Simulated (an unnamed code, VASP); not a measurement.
# Si5C92 (annealed Voronoi polycrystal of C with 5 % Si on C sites (3 grains at the start)) in two plane-wave programs

One calculation is typed for both programs; each brings its own data sets. How far apart do they land? Of the first pair: The structure shown is the start of the unnamed-code relaxation below; VASP solves that cell, so the two are compared at the walk's first step.

Main program and level: unnamed code; plane waves, with VASP 6.6.1 beside it; PBE.

**1. Set-up**

The cell holds 194 atoms: 184 C and 10 Si. Cell: a = 13.680 Å, b = 10.500 Å, c = 11.227 Å, α = 87.3°, β = 89.4°, γ = 91.5°. It derives from C (diamond C). As first built, before any earlier steps moved the atoms or strained the cell (in the runner's words): 3 grains of diamond C (a = 3.566 A), 5 % of C replaced at random by Si at random centres and orientations, cut by Voronoi cells in a periodic box, atoms closer than 1.11 A removed; annealed 10 ps at 2550 K with the Tersoff potential (Tersoff, Phys. Rev. B 39, 5566 (1989)), cooled to 300 K. .

**2. The unnamed code: relaxation, PBE**

The unnamed code runs on its default PAW (the set named soft_2) files.

The two programs are compared at the cell with which this relaxation starts, whose forces are those of its first step.

Contents of input.yaml:

```yaml
crystal:
  lattice:
    - [13.67883, -0.17546, 0.0699]
    - [-0.13814, 10.49618, 0.24514]
    - [0.05879, 0.26188, 11.2233]
  atoms:
    - { symbol: C, position: [0.99227, 0.18714, 0.52445] }
    - { symbol: C, position: [0.90948, 0.56803, 0.06127] }
    - { symbol: C, position: [0.99633, 0.1591, 0.39626] }
    - { symbol: C, position: [0.03772, 0.24546, 0.0823] }
    - { symbol: C, position: [0.9902, 0.55555, 0.6411] }
    - { symbol: C, position: [0.00089, 0.69882, 0.66201] }
    - { symbol: C, position: [0.07615, 0.35111, 0.64678] }
    - { symbol: C, position: [0.01758, 0.31496, 0.55448] }
    - { symbol: C, position: [0.08829, 0.48903, 0.6487] }
    - { symbol: C, position: [0.95676, 0.53563, 0.51593] }
    - { symbol: Si, position: [0.00859, 0.49295, 0.94107] }
    - { symbol: C, position: [0.51727, 0.60787, 0.4485] }
    - { symbol: C, position: [0.57249, 0.38105, 0.53576] }
    - { symbol: C, position: [0.72099, 0.57728, 0.20215] }
    - { symbol: C, position: [0.55041, 0.25807, 0.34559] }
    - { symbol: C, position: [0.56268, 0.10835, 0.07201] }
    - { symbol: C, position: [0.64815, 0.12931, 0.13467] }
    - { symbol: C, position: [0.5807, 0.35929, 0.23589] }
    - { symbol: C, position: [0.69025, 0.34063, 0.25052] }
    - { symbol: C, position: [0.66851, 0.0971, 0.35177] }
    - { symbol: C, position: [0.62311, 0.49654, 0.03442] }
    - { symbol: C, position: [0.72345, 0.55581, 0.07093] }
    - { symbol: C, position: [0.80665, 0.57335, 0.99968] }
    - { symbol: Si, position: [0.73636, 0.26841, 0.08648] }
    - { symbol: C, position: [0.87154, 0.33642, 0.12316] }
    - { symbol: C, position: [0.64402, 0.04812, 0.24376] }
    - { symbol: C, position: [0.96544, 0.13019, 0.08912] }
    - { symbol: C, position: [0.67101, 0.41202, 0.72231] }
    - { symbol: C, position: [0.57938, 0.50635, 0.46596] }
    - { symbol: C, position: [0.69883, 0.50019, 0.41516] }
[... 158 atom lines left out ...]
    - { symbol: C, position: [0.41803, 0.94208, 0.59962] }
    - { symbol: C, position: [0.4312, 0.95844, 0.7256] }
    - { symbol: C, position: [0.18979, 0.97151, 0.64583] }
    - { symbol: C, position: [0.43265, 0.05249, 0.51753] }
    - { symbol: C, position: [0.39157, 0.74078, 0.67569] }
    - { symbol: C, position: [0.12318, 0.90442, 0.5761] }
kpoints:
  mp_grid: { grid: [1, 1, 1] }
hamiltonian:
  xc: pbe
scf:
  occupations: { method: gaussian, width: 0.025 }
output:
  forces: true
  eigenvalues: true
  stress: true
relax:
  f_tol: 0.05
  max_steps: 70
```

On the command line:

```console
$ dft run input.yaml --threads 4 --pin off --max-ram 8192MiB --backend cpu --events-out ev --progress --plain --runs-dir out
```

Numbers of over 12 decimals in the logs are rounded to 6 here.

Output:

```text
Warning: output.stress: scf.convergence.dr2_threshold = 1e-7 eV (the SCF's general default) is looser than the 1.08e-8 eV advised for a printed stress (1e-10 eV for each atom of the cell: 194, of which 108 are counted). What an SCF threshold leaves in a stress goes as its square root, and in the free energy as the threshold itself, and one threshold admits the most on a small cell: [figures from the program's tests c [...]
Engine: dft, x86_64-unknown-linux-gnu
Pseudopotentials: kind: paw
Pseudopotential: C, paw, valence charge 4, recommended cutoff 420 eV (normal), C.paw
Pseudopotential: Si, paw, valence charge 4, recommended cutoff 420 eV (normal), Si.paw
Functional definition: PBE
  parameter kappa = 0.804
  parameter beta = 0.066725
  exchange = pbe_x(kappa = kappa, mu = beta*pi^2/3)
  correlation = pbe_c(beta = beta)
Crystal: 194 atoms, lattice volume = 1610.192 Å³
Basis set: ecut = 420 eV, 31467 PW (Γ), exchange–correlation on 192×144×160 points (8 copies of the dense FFT grid, shifted against one another)
Bands: 582, of which v1, the nominal top of the filled ones, is band 388 counted from 1 (387 counted from 0)
Symmetry: 1 space group operations
Space group: P1 (ITA 1), of the structure as read, at distance tolerance 1.2e-4 Å
k-points: 1
Non-local potential: C, projectors of the file, l = 0: 2, l = 1: 2, l = 2: 1
Non-local potential: Si, projectors of the file, l = 0: 2, l = 1: 2, l = 2: 2
PAW form: soft (Blöchl's): semilocal exchange-correlation on the pseudo side does not see the compensation charge
PAW one-centre angular grid: C, 110 points (default); XC on 64 Gauss nodes
PAW one-centre angular grid: Si, 110 points (default); XC on 64 Gauss nodes
Initial density: superposition of atomic densities (neutral atoms: chi_scale 0, normalization atom), corrected by the library's trained network
Initial wavefunctions: pseudopotential atomic-orbital guess
Functional: x = pbe(κ = 0.804, μ = 0.219515), c = pbe(β = 0.066725)
SCF iter   1: F=—  HF=-52386.483376 eV  |F-HF|=—  |Δ(HF+E_count)|=         —  Δρ=1.36e-2  dr2=5.39e0  ethr=1.77e-3  ⟨swp⟩=6.0  Hψ=2633  notcnv=0  defer=100
preconditioner: auto → Resta (q_TF=auto, 2.416 Å⁻¹)  ε∞=4.4  [insulator: Δε(μ)=0.231 eV  Ē_g=14.003 eV  σ=0.025 eV  W_gap=1.00  n_scr=374 (ndim 8)  ℏωp=25.8 eV  f_vac=0.018  D(μ)=0.00/eV (n_scr^D=0)  ε∞_Penn≈4.4]
SCF iter   2: F=—  HF=-52385.915668 eV  |F-HF|=—  |Δ(HF+E_count)|=   5.68e-1  Δρ=9.63e-3  dr2=3.66e0  ethr=6.94e-4  ⟨swp⟩=2.0  Hψ=676  notcnv=0  defer=188
SCF iter   3: F=—  HF=-52385.793448 eV  |F-HF|=—  |Δ(HF+E_count)|=   1.22e-1  Δρ=6.82e-3  dr2=1.77e0  ethr=4.71e-4  ⟨swp⟩=4.0  Hψ=484  notcnv=0  defer=188
SCF iter   4: F=—  HF=-52385.682541 eV  |F-HF|=—  |Δ(HF+E_count)|=   1.11e-1  Δρ=3.30e-3  dr2=4.05e-1  ethr=2.28e-4  ⟨swp⟩=2.0  Hψ=673  notcnv=0  defer=185
SCF iter   5: F=—  HF=-52385.656788 eV  |F-HF|=—  |Δ(HF+E_count)|=   2.58e-2  Δρ=1.97e-3  dr2=1.28e-1  ethr=5.22e-5  ⟨swp⟩=2.0  Hψ=500  notcnv=0  defer=185
SCF iter   6: F=—  HF=-52385.650373 eV  |F-HF|=—  |Δ(HF+E_count)|=   6.41e-3  Δρ=6.02e-4  dr2=9.21e-3  ethr=1.65e-5  ⟨swp⟩=2.0  Hψ=414  notcnv=0  defer=185
SCF iter   7: F=—  HF=-52385.650780 eV  |F-HF|=—  |Δ(HF+E_count)|=   4.06e-4  Δρ=3.39e-4  dr2=2.20e-3  ethr=1.19e-6  ⟨swp⟩=2.0  Hψ=713  notcnv=0  defer=185
SCF iter   8: F=—  HF=-52385.651303 eV  |F-HF|=—  |Δ(HF+E_count)|=   5.24e-4  Δρ=1.84e-4  dr2=7.77e-4  ethr=2.83e-7  ⟨swp⟩=3.0  Hψ=745  notcnv=0  defer=185
SCF iter   9: F=—  HF=-52385.651504 eV  |F-HF|=—  |Δ(HF+E_count)|=   2.00e-4  Δρ=7.65e-5  dr2=1.79e-4  ethr=1.00e-7  ⟨swp⟩=3.0  Hψ=707  notcnv=0  defer=185
SCF iter  10: F=-52385.651555 eV  HF=-52385.651562 eV  |F-HF|=7.66e-6  |Δ(HF+E_count)|=   5.88e-5  Δρ=3.69e-5  dr2=4.16e-5  ethr=8.05e-9  ⟨swp⟩=14.0  Hψ=3488  notcnv=0
SCF 1 converged in 10 iterations: F = -52385.651555 eV  dr2 = 4.16e-5
  greatest PAW one-centre occupation: 0.689 electrons in one spin orbital (limit 2), on the C atom at site 101 (counted from 0), in its partial waves of l = 0
[...]
- { symbol: C, position: [0.450421, 0.926928, 0.052380] }
    - { symbol: C, position: [0.230065, 0.740943, 0.434757] }
    - { symbol: C, position: [0.209505, 0.640048, 0.345207] }
    - { symbol: C, position: [0.204897, 0.505511, 0.364059] }
    - { symbol: C, position: [0.190552, 0.430013, 0.263323] }
    - { symbol: C, position: [0.181994, 0.687998, 0.235202] }
    - { symbol: C, position: [0.199899, 0.613611, 0.131061] }
    - { symbol: C, position: [0.565719, 0.942831, 0.231249] }
    - { symbol: Si, position: [0.605714, 0.804527, 0.142066] }
    - { symbol: C, position: [0.466823, 0.786084, 0.095128] }
    - { symbol: C, position: [0.419865, 0.598392, 0.230077] }
    - { symbol: C, position: [0.450879, 0.504788, 0.135595] }
    - { symbol: C, position: [0.392231, 0.376373, 0.137497] }
    - { symbol: C, position: [0.206928, 0.481702, 0.144856] }
    - { symbol: C, position: [0.190890, 0.297487, 0.273376] }
    - { symbol: Si, position: [0.169378, 0.228378, 0.130883] }
    - { symbol: C, position: [0.276552, 0.888015, 0.114112] }
    - { symbol: C, position: [0.054183, 0.845186, 0.191268] }
    - { symbol: C, position: [0.554077, 0.586080, 0.963823] }
    - { symbol: C, position: [0.476823, 0.699499, 0.994185] }
    - { symbol: C, position: [0.238302, 0.383474, 0.058173] }
    - { symbol: C, position: [0.451458, 0.560514, 0.0077237] }
    - { symbol: C, position: [0.398701, 0.466957, 0.937464] }
    - { symbol: C, position: [0.344822, 0.362046, 0.016986] }
    - { symbol: C, position: [0.538837, 0.631681, 0.830879] }
    - { symbol: C, position: [0.643445, 0.364020, 0.971575] }
[...]
- { symbol: Si, position: [0.303192, 0.507787, 0.826414] }
[...]
- { symbol: Si, position: [0.705250, 0.154580, 0.683717] }
[...]
- { symbol: Si, position: [0.315224, 0.877930, 0.873034] }
[...]
- { symbol: C, position: [0.611148, 0.028479, 0.452971] }
    - { symbol: C, position: [0.618610, 0.748031, 0.617027] }
    - { symbol: C, position: [0.417514, 0.942934, 0.600232] }
    - { symbol: C, position: [0.431620, 0.959478, 0.725303] }
    - { symbol: C, position: [0.190003, 0.971973, 0.645063] }
    - { symbol: C, position: [0.430914, 0.052777, 0.517662] }
    - { symbol: C, position: [0.393590, 0.741665, 0.676017] }
    - { symbol: C, position: [0.124789, 0.903303, 0.575627] }
```

The job ended after 3 min (4 threads of Intel Xeon Platinum 8223CL at 3.00GHz (Skylake/Cascade Lake), shared host; peak memory 2.6 GiB).

The column dr2 measures how far the density is from self-consistency, as an energy; F and HF (Harris–Foulkes) agree once it is small.

**3. VASP: single point, PBE, start cell, pair 1**

The same cell, functional, mesh and smearing now go to VASP, with its own data sets.

Lines of VASP's logs that name or quote its potential files are left out.

Contents of INCAR:

```
SYSTEM = Si5C92
PREC = Accurate
ENCUT = 520
EDIFF = 1E-06
NELM = 120
ISMEAR = 0
SIGMA = 0.025
LREAL = Auto
ALGO = Normal
GGA = PE
NBANDS = 523
LORBIT = 11
LWAVE = .FALSE.
LCHARG = .FALSE.
ISIF = 2
LASPH = .TRUE.
GGA_COMPAT = .FALSE.
EFERMI = MIDGAP
```

Contents of POSCAR:

```
Si5C92
1.0
   13.6788300000     -0.1754600000      0.0699000000
   -0.1381400000     10.4961800000      0.2451400000
    0.0587900000      0.2618800000     11.2233000000
C Si
184 10
Direct
    0.9922719381      0.1871405554      0.5244504340
    0.9094831411      0.5680287351      0.0612725815
    0.9963265792      0.1591000399      0.3962609026
    0.0377202580      0.2454574272      0.0823012768
    0.9901982212      0.5555495405      0.6411035729
    0.0008930678      0.6988246898      0.6620091854
    0.0761525460      0.3511070662      0.6467800514
    0.0175827096      0.3149601691      0.5544769928
    0.0882909635      0.4890264955      0.6486994473
    0.9567602207      0.5356293281      0.5159283176
    0.5172667452      0.6078694260      0.4484982085
    0.5724934603      0.3810477145      0.5357579919
    0.7209872098      0.5772829187      0.2021498008
    0.5504076615      0.2580721140      0.3455902191
    0.5626821902      0.1083508313      0.0720115645
    0.6481508902      0.1293097357      0.1346658527
    0.5806976969      0.3592940574      0.2358871175
    0.6902510309      0.3406292134      0.2505189746
    0.6685098447      0.0970995249      0.3517742718
    0.6231065788      0.4965440757      0.0344214300
    0.7234470550      0.5558079797      0.0709310348
    0.8066502043      0.5733456989      0.9996761368
    0.8715389239      0.3364239167      0.1231641737
    0.6440182753      0.0481188088      0.2437596142
    0.9654367110      0.1301861447      0.0891183647
    0.6710115140      0.4120239315      0.7223091915
    0.5793809472      0.5063492977      0.4659569650
    0.6988309158      0.5001910676      0.4151572960
    0.6810499023      0.5583079302      0.6983980653
    0.7158478300      0.6575300866      0.5863315880
[... 158 atom lines left out ...]
    0.0314830943      0.0143701116      0.2080828849
    0.6058297589      0.8024977475      0.1414315043
    0.1695206033      0.2266623358      0.1304238954
    0.3026013763      0.5072353174      0.8238935516
    0.7061708709      0.1571843474      0.6841665540
    0.3137313236      0.8768437528      0.8734437022
```

Contents of KPOINTS:

```
Automatic mesh
0
Gamma
1 1 1
0 0 0
```

Potentials, in the order of the species: C and Si (PBE family, release 64).

On the command line:

```console
$ export OMP_NUM_THREADS=4
$ mpirun -np 1 vasp_gam
```

Output:

```text
[banner, memory and clock lines left out]
running    1 mpi-ranks, on    1 nodes
[...]
Offloading initialized ...    1 GPUs detected
[...]
LDA part: xc-table for (Slater+PW92), standard interpolation
 POSCAR, INCAR and KPOINTS ok, starting setup
[...]
entering main loop
       N       E                     dE             d eps       ncg     rms          rms(c)
DAV:   1     0.521763095661E+04    0.52176E+04   -0.45014E+05  1054   0.148E+03
DAV:   2    -0.115669020073E+04   -0.63743E+04   -0.59923E+04  1305   0.334E+02
DAV:   3    -0.167612985837E+04   -0.51944E+03   -0.50305E+03  1268   0.920E+01
DAV:   4    -0.169303704872E+04   -0.16907E+02   -0.16746E+02  1276   0.174E+01
[...]
DAV:  18    -0.160632000572E+04   -0.10532E-04   -0.21623E-05  1204   0.693E-03    0.754E-03
DAV:  19    -0.160632000849E+04   -0.27727E-05   -0.63397E-06  1188   0.375E-03    0.325E-03
DAV:  20    -0.160632000888E+04   -0.38845E-06   -0.12465E-06   764   0.171E-03
   1 F= -.16063200E+04 E0= -.16063200E+04  d E =-.103557E-05
```

Hardware: 1 × NVIDIA H100 80GB HBM3 (shared with other runs) with 1 MPI rank × 4 threads of AMD EPYC 7R13 (Zen 3), shared host.

From OUTCAR (step 3):

```text
  FREE ENERGIE OF THE ION-ELECTRON SYSTEM (eV)
  ---------------------------------------------------
  free  energy   TOTEN  =     -1606.3200088827 eV

  energy  without entropy=    -1606.3200078471  energy(sigma->0) =    -1606.32000836
```

The run ends at a pressure of -7.69 GPa, with forces up to 0.45 eV/Å.

**4. Side by side**

Known differences besides the potentials themselves: the cutoff is 420 eV in the unnamed code and 520 eV in VASP (PREC = Accurate, projectors in real space). Total energies have different zeros and are not compared.

Forces on 9 of the 194 atoms, those with the largest forces and the largest differences (eV/Å; atoms numbered as in POSCAR):

| atom | unnamed code x, y, z | VASP x, y, z |
| --- | --- | --- |
| C7 | 0.051, -0.038, -0.394 | 0.041, -0.028, -0.368 |
| C9 | 0.005, -0.076, -0.456 | -0.006, -0.061, -0.418 |
| C16 | -0.392, -0.151, -0.009 | -0.346, -0.125, -0.013 |
| C19 | -0.372, -0.040, -0.238 | -0.342, -0.029, -0.222 |
| C23 | 0.314, 0.192, 0.228 | 0.268, 0.157, 0.210 |
| C55 | -0.264, 0.157, -0.099 | -0.220, 0.140, -0.065 |
| C97 | -0.380, 0.221, -0.147 | -0.335, 0.199, -0.133 |
| C99 | -0.295, -0.051, 0.047 | -0.238, -0.056, 0.029 |
| C165 | 0.342, -0.220, 0.284 | 0.310, -0.199, 0.256 |

The forces differ by 17 meV/Å r.m.s., which is 14.0 % of the r.m.s. force of 0.124 eV/Å (both taken over all components).

**5. The unnamed code: relaxation, PBE**

This run makes the geometry at which the two programs are then compared.

The structure compared here is the end of the unnamed-code relaxation.

This is the run of step 2 again, met here at its other cell.

**6. VASP: single point, PBE, relaxed atoms in a fixed cell, pair 2**

The same cell, functional, mesh and smearing now go to VASP, with its own data sets.

Edit INCAR of step 3 so:

```diff
@@ -2,3 +2,3 @@
 PREC = Accurate
-ENCUT = 520
+ENCUT = 600
 EDIFF = 1E-06
```

Contents of POSCAR:

```
Si5C92
1.0
   13.6788300000     -0.1754600000      0.0699000000
   -0.1381400000     10.4961800000      0.2451400000
    0.0587900000      0.2618800000     11.2233000000
C Si
184 10
Direct
    0.9882600000      0.1867000000      0.5240000000
    0.9098600000      0.5668200000      0.0620000000
    0.9940300000      0.1585600000      0.3962400000
    0.0378900000      0.2453800000      0.0816600000
    0.9895900000      0.5538800000      0.6400800000
    0.0008600000      0.6975900000      0.6617300000
    0.0763800000      0.3506100000      0.6418500000
    0.0156200000      0.3134000000      0.5535300000
    0.0869700000      0.4878500000      0.6422200000
    0.9543900000      0.5336800000      0.5157400000
    0.5172700000      0.6083600000      0.4502100000
    0.5723300000      0.3818800000      0.5369700000
    0.7194600000      0.5768200000      0.2021600000
    0.5496600000      0.2588600000      0.3468900000
    0.5616400000      0.1092400000      0.0727500000
    0.6459800000      0.1305800000      0.1355500000
    0.5802200000      0.3596600000      0.2356800000
    0.6884700000      0.3410200000      0.2515600000
    0.6660100000      0.0981400000      0.3523700000
    0.6232300000      0.4960500000      0.0343100000
    0.7237100000      0.5548200000      0.0709300000
    0.8069400000      0.5713700000      0.0000300000
    0.8718300000      0.3358000000      0.1235100000
    0.6413700000      0.0506500000      0.2448900000
    0.9659400000      0.1310200000      0.0891300000
    0.6698100000      0.4118200000      0.7235000000
    0.5784400000      0.5070400000      0.4675600000
    0.6978800000      0.4998000000      0.4147300000
    0.6810200000      0.5574600000      0.6996900000
    0.7154900000      0.6558600000      0.5868800000
[... 158 atom lines left out ...]
    0.0325000000      0.0134300000      0.2080400000
    0.6057100000      0.8045300000      0.1420700000
    0.1693800000      0.2283800000      0.1308800000
    0.3031900000      0.5077900000      0.8264100000
    0.7052500000      0.1545800000      0.6837200000
    0.3152200000      0.8779300000      0.8730300000
```

KPOINTS is that of step 3.

Output:

```text
[... set-up lines as in an earlier step ...]
 entering main loop
       N       E                     dE             d eps       ncg     rms          rms(c)
DAV:   1     0.568529509345E+04    0.56853E+04   -0.48994E+05  1054   0.166E+03
DAV:   2    -0.109973762262E+04   -0.67850E+04   -0.63913E+04  1289   0.350E+02
DAV:   3    -0.167857780672E+04   -0.57884E+03   -0.56047E+03  1300   0.970E+01
DAV:   4    -0.169634237233E+04   -0.17765E+02   -0.17592E+02  1268   0.180E+01
[...]
DAV:  18    -0.160687883032E+04   -0.83509E-05   -0.32955E-05  1196   0.766E-03    0.859E-03
DAV:  19    -0.160687883410E+04   -0.37844E-05   -0.90699E-06  1196   0.439E-03    0.373E-03
DAV:  20    -0.160687883468E+04   -0.57277E-06   -0.17305E-06   820   0.198E-03
   1 F= -.16068788E+04 E0= -.16068788E+04  d E =-.181506E-04
```

OUTCAR, selected parts (step 6):

```text
  FREE ENERGIE OF THE ION-ELECTRON SYSTEM (eV)
  ---------------------------------------------------
  free  energy   TOTEN  =     -1606.8788346754 eV

  energy  without entropy=    -1606.8788165248  energy(sigma->0) =    -1606.87882560
```

The run ends at a pressure of -6.05 GPa, with forces up to 0.058 eV/Å.

**7. Comparison**

What differs besides the data sets and the points named for the pairs above, as far as they apply: the cutoff is 420 eV in the unnamed code and 600 eV in VASP (PREC = Accurate, projectors in real space). Total energies have different zeros and are not compared.

The two programs side by side:

| quantity | unnamed code | VASP | difference |
| --- | --- | --- | --- |
| pressure (GPa) | -6.02 | -6.05 | +0.02 |
| gap on the k mesh (eV) | 0.136 | 0.136 | 0.000 |

The largest component of a force difference here is 50 meV/Å. A gap on the mesh is an upper bound, since the band edges may lie between its points.

**8. Summary of results**

- r.m.s. force difference (single point, PBE, start cell, pair 1): 17 meV/Å
- r.m.s. force difference (single point, PBE, relaxed atoms in a fixed cell, pair 2): 17 meV/Å

**Reading.** The r.m.s. force difference is 17 meV/Å (single point, PBE, start cell, pair 1), beyond the 12 meV/Å picked in this series as the mark of a large difference. What causes the difference of the single point, PBE, start cell, pair 1 pair stays open here. What causes the difference of the single point, PBE, relaxed atoms in a fixed cell, pair 2 pair stays open here. How closely two codes agree says nothing of how well the functional describes the real material.

[Lines on the potential files, build, host, timing and source positions are cut from VASP's logs without a mark.]

[Logs are printed without paths, hosts, clocks, repeated set-up lines and the standing remarks that a program may print on its own settings, such as how far it seeks lower states.]

[Hosts, paths, dates, database ids (printed as entryN), source tags and the programs' standing remarks are cut or masked in the printed files.]

[VASP runs that did not converge can be left out without a line of their own.]
